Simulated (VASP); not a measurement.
**RbCdF$_{3}$ in VASP 6.6.1, single-point calculation**

INCAR

```
ENCUT = 520
ISMEAR = -1
NSW = 0
LREAL = .FALSE.
GGA = PE
LCHARG = .FALSE.
PREC = Accurate
ISIF = 2
SIGMA = 0.02
LASPH = .TRUE.
LWAVE = .FALSE.
IBRION = -1
NELM = 120
NBANDS = 29
EDIFF = 1E-7
```

KPOINTS

```
KPOINTS created by Atomic Simulation Environment
0
Monkhorst-Pack
6 6 6
0 0 0
```

POSCAR

```
Rb Cd F
 1.0000000000000000
     4.4145942294636367   -0.0000000000000000   -0.0000000000000000
     0.0000000000000000    4.4145942294636367    0.0000000000000000
    -0.0000000000000000    0.0000000000000000    4.4145942294636367
 Rb  Cd  F
   1   1   3
Cartesian
  0.0000000000000000 -0.0000000000000000 -0.0000000000000000
  2.2072971147318183  2.2072971147318183  2.2072971147318183
 -0.0000000000000000  2.2072971147318183  2.2072971147318183
  2.2072971147318183  0.0000000000000000  2.2072971147318183
  2.2072971147318183  2.2072971147318183 -0.0000000000000000
```

The recommended PBE PAW datasets give the neutral cell 42 valence electrons.

Command

```
mpirun -np 1 vasp_std
```

OSZICAR

```
N       E                     dE             d eps       ncg     rms          rms(c)
DAV:   1     0.311257136850E+03    0.31126E+03   -0.23256E+04   580   0.141E+03
DAV:   2    -0.402333660647E+01   -0.31528E+03   -0.30482E+03   675   0.343E+02
DAV:   3    -0.216132511491E+02   -0.17590E+02   -0.17522E+02   683   0.848E+01
DAV:   4    -0.219668068820E+02   -0.35356E+00   -0.35315E+00   795   0.103E+01
DAV:   5    -0.219754803382E+02   -0.86735E-02   -0.86732E-02   697   0.111E+00    0.128E+01
DAV:   6    -0.192192558129E+02    0.27562E+01   -0.87073E+00   813   0.375E+01    0.916E+00
DAV:   7    -0.192790113232E+02   -0.59756E-01   -0.13702E+00   625   0.863E+00    0.569E+00
DAV:   8    -0.192707004069E+02    0.83109E-02   -0.32247E-01   600   0.417E+00    0.107E+00
DAV:   9    -0.192477469729E+02    0.22953E-01   -0.93941E-02   683   0.257E+00    0.141E-01
DAV:  10    -0.192488169572E+02   -0.10700E-02   -0.61610E-03   644   0.652E-01    0.165E-01
DAV:  11    -0.192489607829E+02   -0.14383E-03   -0.19752E-04   766   0.974E-02    0.544E-02
DAV:  12    -0.192490557045E+02   -0.94922E-04   -0.10872E-04   620   0.794E-02    0.307E-02
DAV:  13    -0.192490572175E+02   -0.15130E-05   -0.37312E-06   708   0.156E-02    0.701E-03
DAV:  14    -0.192490573092E+02   -0.91707E-07   -0.20326E-07   554   0.427E-03
   1 F= -.19249057E+02 E0= -.19249057E+02  d E =-.138573E-12
```

From OUTCAR

```
k-points           NKPTS =     10   k-points in BZ     NKDIM =     10   number of bands    NBANDS=     29

   NELECT =      42.0000    total number of electrons

   dimension x,y,z NGX =    36 NGY =   36 NGZ =   36
   dimension x,y,z NGXF=    72 NGYF=   72 NGZF=   72

  energy-cutoff  :      520.00
  volume of cell :       86.03
      direct lattice vectors                 reciprocal lattice vectors
     4.414594229  0.000000000  0.000000000     0.226521385  0.000000000  0.000000000
     0.000000000  4.414594229  0.000000000     0.000000000  0.226521385  0.000000000
     0.000000000  0.000000000  4.414594229     0.000000000  0.000000000  0.226521385

 k-points in reciprocal lattice and weights: KPOINTS created by Atomic Simulation Env
   0.08333333  0.08333333  0.08333333       0.037
   0.25000000  0.08333333  0.08333333       0.111
   0.41666667  0.08333333  0.08333333       0.111
   0.25000000  0.25000000  0.08333333       0.111
   0.41666667  0.25000000  0.08333333       0.222
   0.41666667  0.41666667  0.08333333       0.111
   0.25000000  0.25000000  0.25000000       0.037
   0.41666667  0.25000000  0.25000000       0.111
   ...

 E-fermi :  -0.9524

 k-point     1 :       0.0833    0.0833    0.0833
  band No.  band energies     occupation
      1     -25.2708      2.00000
      2     -22.1474      2.00000
      3     -21.9005      2.00000
      4     -21.9005      2.00000
      5      -9.3652      2.00000
      6      -9.3652      2.00000
      7      -9.3465      2.00000
      8      -6.4430      2.00000
      9      -6.4430      2.00000
     10      -6.4382      2.00000
     11      -6.2452      2.00000
     12      -6.2452      2.00000
     13      -4.6961      2.00000
     14      -4.2682      2.00000
     15      -4.2682      2.00000
     16      -3.0779      2.00000
     17      -3.0779      2.00000
     18      -3.0707      2.00000
     19      -3.0384      2.00000
     20      -2.8850      2.00000
     21      -2.8850      2.00000
     22       2.1852      0.00000
     23       6.9438      0.00000
     24       6.9438      0.00000
     25       7.7490      0.00000
     26       9.2571      0.00000
     27       9.3112      0.00000
     28       9.3112      0.00000
     29      11.1612      0.00000

 k-point     2 :       0.2500    0.0833    0.0833
  band No.  band energies     occupation
      1     -25.2618      2.00000
      2     -22.1196      2.00000
      3     -21.9055      2.00000
      4     -21.8991      2.00000
      5      -9.3904      2.00000
      6      -9.3515      2.00000
      7      -9.3296      2.00000
      8      -6.9627      2.00000
      9      -6.5215      2.00000
     10      -6.5125      2.00000
     11      -6.4423      2.00000
     12      -6.2444      2.00000
     13      -4.7478      2.00000
     14      -4.2339      2.00000
     15      -3.6758      2.00000
     16      -3.2187      2.00000
     17      -3.1338      2.00000
     18      -3.0350      2.00000
     19      -3.0144      2.00000
     20      -2.8780      2.00000
     21      -2.7716      2.00000
     22       3.0015      0.00000
     23       6.9716      0.00000
     24       7.2664      0.00000
     25       8.1919      0.00000
     26       8.9603      0.00000
     27       9.1578      0.00000
     28       9.4270      0.00000
     29      11.0122      0.00000

 ...

  Total        2.0209935      2.0209935      2.0209935      0.0000000     -0.0000000      0.0000000
  in kB       37.6359718     37.6359718     37.6359718      0.0000000     -0.0000000      0.0000000
  external PRESSURE =      37.6359718 kB  Pullay stress =       0.0000000 kB

 POSITION                                       TOTAL-FORCE (eV/Angst)
 -----------------------------------------------------------------------------------
      0.00000      0.00000      0.00000         0.000000      0.000000      0.000000
      2.20730      2.20730      2.20730         0.000000      0.000000      0.000000
      0.00000      2.20730      2.20730         0.000000      0.000000      0.000000
      2.20730      0.00000      2.20730         0.000000      0.000000      0.000000
      2.20730      2.20730      0.00000         0.000000      0.000000      0.000000
 -----------------------------------------------------------------------------------
    total drift:                                0.000000      0.000000      0.000000

  FREE ENERGIE OF THE ION-ELECTRON SYSTEM (eV)
  ---------------------------------------------------
  free  energy   TOTEN  =       -19.2490573092 eV

  energy  without entropy=      -19.2490573092  energy(sigma->0) =      -19.24905731
```

It converged. Results: gap between bands v and c on the k mesh 3.70 eV; least direct gap on the k mesh 5.07 eV; pressure 3.8 GPa. Band v is the last that the valence electrons fill when counted band by band, and c is the next.

The shifted mesh misses Γ, so a band edge there is missed.

On sound settings PBE gives a gap of 3.20 eV on its mesh and a pressure of 3.8 GPa for the intended cell.

The run took about 25 s on one core of a shared host (Intel Xeon Platinum 8488C) and held 0.21 GiB at most.
